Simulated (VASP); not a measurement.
# TlNi2S2 (k07) (I4/mmm) in VASP: single point with PBEsol+D3(BJ)

Aim: the single point of TlNi2S2 (k07) with PBEsol+D3(BJ).

Program: VASP 6.6.1. These are calculated values, not measurements. Logs are shortened: lines on timing, memory, paths and dates and some standing lists are left out, and cuts for length are marked.

### Step 1. Starting point

The structure is tetragonal, space group I4/mmm (No. 139). The conventional cell has a = 3.671 Å, b = 3.671 Å, c = 12.239 Å, α = 90.00°, β = 90.00°, γ = 90.00°. Around Tl (site symmetry 4/mmm) lie 8 S at 3.18 Å and 8 Ni at 3.57 Å. Around Ni (site symmetry -4m2) lie 4 S at 2.21 Å. Around S (site symmetry 4mm) lie 4 Ni at 2.21 Å.

### Step 2. Single point, PBEsol+D3(BJ)

Contents of INCAR:

```
SYSTEM = TlNi2S2
  PREC = Accurate
  ENCUT = 520
  EDIFF = 1E-6
  ISMEAR = 0
  SIGMA = 0.1
  LREAL = .False.
  LASPH = .True.
  NELM = 100
  ALGO = Fast
  ISIF = 2
  LWAVE = .False.
  LCHARG = .False.
  GGA = PS
  IVDW = 12
  NBANDS = 30
```

Contents of KPOINTS:

```
regular mesh
0
Gamma
  8 8 8
  0 0 0
```

Contents of POSCAR:

```
TlNi2S2
1.0
   -1.8353803698      1.8353803698      6.1195921389
    1.8353803698     -1.8353803698      6.1195921389
    1.8353803698      1.8353803698     -6.1195921389
Tl Ni S
1 2 2
Direct
    0.0000000000      0.0000000000      0.0000000000
    0.7500000000      0.2500000000      0.5000000000
    0.2500000000      0.7500000000      0.5000000000
    0.3503878684      0.3503878684      0.0000000000
    0.6496121316      0.6496121316      0.0000000000
```

Potentials or basis: VASP PAW PBE potentials, release 64 (Tl_d, Ni, S).

The run is started by

```sh
$ cat potpaw_PBE.64/Tl_d/POTCAR potpaw_PBE.64/Ni/POTCAR potpaw_PBE.64/S/POTCAR > POTCAR
$ mpirun -np 1 vasp_std > vasp.out
```

OUTCAR:

```text
SYSTEM = TlNi2S2
   PREC = Accurate
   ENCUT = 520
   EDIFF = 1E-6
   ISMEAR = 0
   LREAL = .False.
   LASPH = .True.
   NELM = 100
   ISIF = 2
   GGA = PS
   IVDW = 12
 IVDW          = 12

 ion  position               nearest neighbor table
   1  0.000  0.000  0.000-   5 3.18   5 3.18   5 3.18   4 3.18   5 3.18   4 3.18   4 3.18   4 3.18
                             2 3.57   3 3.57   2 3.57   3 3.57   2 3.57   2 3.57   3 3.57   3 3.57
   2  0.750  0.250  0.500-   4 2.21   5 2.21   4 2.21   5 2.21   3 2.60   3 2.60   3 2.60   3 2.60
                             1 3.57   1 3.57   1 3.57   1 3.57
   3  0.250  0.750  0.500-   4 2.21   5 2.21   4 2.21   5 2.21   2 2.60   2 2.60   2 2.60   2 2.60
                             1 3.57   1 3.57   1 3.57   1 3.57
   4  0.350  0.350  0.000-   3 2.21   2 2.21   2 2.21   3 2.21   1 3.18   1 3.18   1 3.18   1 3.18

   5  0.650  0.650  0.000-   3 2.21   2 2.21   2 2.21   3 2.21   1 3.18   1 3.18   1 3.18   1 3.18

  LATTYP: Found a body centered tetragonal cell.
 ALAT       =     3.6707607396
 C/A-ratio  =     3.3342364556

  Lattice vectors:

 A1 = (  -1.8353803698,   1.8353803698,   6.1195921389)
 A2 = (   1.8353803698,  -1.8353803698,   6.1195921389)
 A3 = (   1.8353803698,   1.8353803698,  -6.1195921389)

Analysis of symmetry for initial positions (statically):
=====================================================================
 Subroutine PRICEL returns:
 Original cell was already a primitive cell.

 Routine SETGRP: Setting up the symmetry group for a
 body centered tetragonal supercell.

 Subroutine GETGRP returns: Found 16 space group operations
 (whereof 16 operations were pure point group operations)
 out of a pool of 16 trial point group operations.

The static configuration has the point symmetry D_4h.

Analysis of symmetry for dynamics (positions and initial velocities):
=====================================================================
 Subroutine PRICEL returns:
 Original cell was already a primitive cell.

 Routine SETGRP: Setting up the symmetry group for a
 body centered tetragonal supercell.

 Subroutine GETGRP returns: Found 16 space group operations
 (whereof 16 operations were pure point group operations)
 out of a pool of 16 trial point group operations.

The dynamic configuration has the point symmetry D_4h.

 Subroutine INISYM returns: Found 16 space group operations
 (whereof 16 operations are pure point group operations),
 and found     1 'primitive' translations

----------------------------------------------------------------------------------------

                                     Primitive cell

  volume of cell :      82.4583

  direct lattice vectors                    reciprocal lattice vectors
[... 102 lines left out ...]
   TEBEG  =    0.0;   TEEND  =   0.0 temperature during run
   PSTRESS=    0.0 pullay stress
   NELECT =      45.0000    total number of electrons
   NUPDOWN=      -1.0000    fix difference up-down
   EMIN   =  10.00;   EMAX   =-10.00  energy-range for DOS
   EFERMI =   0.00;   METHOD = LEGACY
   ISMEAR =     0;   SIGMA  =   0.10  broadening in eV -4-tet -1-fermi 0-gaus
   EFERMI_NEDOS =   21; number of points for ismear=-14 and -15
   IALGO  =     68    algorithm
   IMIX   =      4    mixing-type and parameters
     AMIX     =   0.40;   BMIX     =  1.00
     AMIX_MAG =   1.60;   BMIX_MAG =  1.00
  volume/ion in A,a.u.               =      16.49       111.29
  Fermi-wavevector in a.u.,A,eV,Ry     =   1.337830  2.528131 24.351544  1.789788
  Thomas-Fermi vector in A             =   2.466348
   LORBIT       =      0    0 simple, 1 ext, 2 COOP (PROOUT), +10 PAW based schemes
   GGA     = PS    functional components
   LHFCALC =     F    Hartree Fock is set to
   AEXX    =    0.0000 exact exchange contribution
   IVDW    =    12    specifies the selected vdW correction
   LEPSILON=     F    determine dielectric tensor
   LRPA    =     F    only Hartree local field effects (RPA)
 non-spin polarized calculation
 RMM-DIIS sequential band-by-band and
 Gauss-broadening in eV      SIGMA  =   0.10
  energy-cutoff  :      520.00
  volume of cell :       82.46
 maximum number of plane-waves:      2248
 NGX is ok and might be reduce to    50
   NGX = 25   NGY = 25   NGZ = 25

 number of electron      44.9999998 magnetization

 Free energy of the ion-electron system (eV)
  ---------------------------------------------------
  ext. energy  EPLUGINS =         0.00000000
  ---------------------------------------------------
  free energy    TOTEN  =       -25.50976488 eV

  energy without entropy =      -25.48562855  energy(sigma->0) =      -25.49769672

 E-fermi :   7.7573     XC(G=0): -11.3370

 val. band max:        7.7550313602   @ k =   0.5000   0.1250   0.0000
 cond. band min:       7.7670044383   @ k =  -0.2500   0.3750   0.2500
 fundamental gap:      0.0119730781
 Fermi energy:         7.7572750660

 k-point     1 :       0.0000    0.0000    0.0000
  band No.  band energies     occupation
      1      -7.5431      2.00000
      2      -6.1140      2.00000
      3      -3.6255      2.00000
      4      -3.5198      2.00000
      5      -3.3614      2.00000
      6      -3.3614      2.00000
[... 781 lines left out ...]
     29      14.7114      0.00000
     30      15.2574      0.00000

 [... further k-points ...]

------------------------ aborting loop because EDIFF is reached ----------------------------------------

 Edisp (eV)   -1.76183

 E8    (eV) :    -1.1526

  FORCE on cell =-STRESS in cart. coord.  units (eV):
  Direction    XX          YY          ZZ          XY          YZ          ZX
  --------------------------------------------------------------------------------------
  -------------------------------------------------------------------------------------
  Total       0.06753     0.06753    -0.25299     0.00000     0.00000     0.00000
  in kB       1.31214     1.31214    -4.91573     0.00000     0.00000     0.00000
  external pressure =       -0.76 kB  Pullay stress =        0.00 kB

 VOLUME and BASIS-vectors are now :
 -----------------------------------------------------------------------------
  energy-cutoff  :      520.00
  volume of cell :       82.46
      direct lattice vectors                 reciprocal lattice vectors
    -1.835380370  1.835380370  6.119592139     0.000000000  0.272423095  0.081704792
     1.835380370 -1.835380370  6.119592139     0.272423095  0.000000000  0.081704792
     1.835380370  1.835380370 -6.119592139     0.272423095  0.272423095  0.000000000

 POSITION                                       TOTAL-FORCE (eV/Angst)
 -----------------------------------------------------------------------------------
      0.00000      0.00000      0.00000         0.000000      0.000000     -0.000000
      0.00000      1.83538      3.05980         0.000000      0.000000     -0.000000
      1.83538      0.00000      3.05980         0.000000      0.000000      0.000000
      0.00000      0.00000      4.28846         0.000000      0.000000     -0.017483
      0.00000      0.00000      7.95072        -0.000000     -0.000000      0.017483
 -----------------------------------------------------------------------------------
    total drift:                               -0.000000     -0.000000      0.000000

  FREE ENERGIE OF THE ION-ELECTRON SYSTEM (eV)
  ---------------------------------------------------
  free  energy   TOTEN  =       -27.2715979879 eV

  energy  without entropy=      -27.2474616602  energy(sigma->0) =      -27.25952982
```

Run time: 8.2 min. Hardware: 1 thread of Intel Xeon Platinum 8375C at 2.90GHz (Ice Lake), shared host; peak memory 0.44 GiB.

Results:

* Free energy: -27.2716 eV
* Pressure: -0.1 GPa
* Largest force: 0.017 eV/Å
* Band gap on the k mesh: none (metal or under the smearing width)
* Dispersion energy per atom: -0.352 eV

Forces on the atoms (eV/Å):
```
Tl   0.000  0.000  0.000
Ni   0.000  0.000  0.000
Ni   0.000  0.000  0.000
S    0.000  0.000 -0.017
S    0.000  0.000  0.017
```

Caveat: the PAW data sets were made with another functional, which shifts forces and pressure a little; the run has no spin polarisation; pairwise dispersion overbinds metals, which lowers pressure and volume.
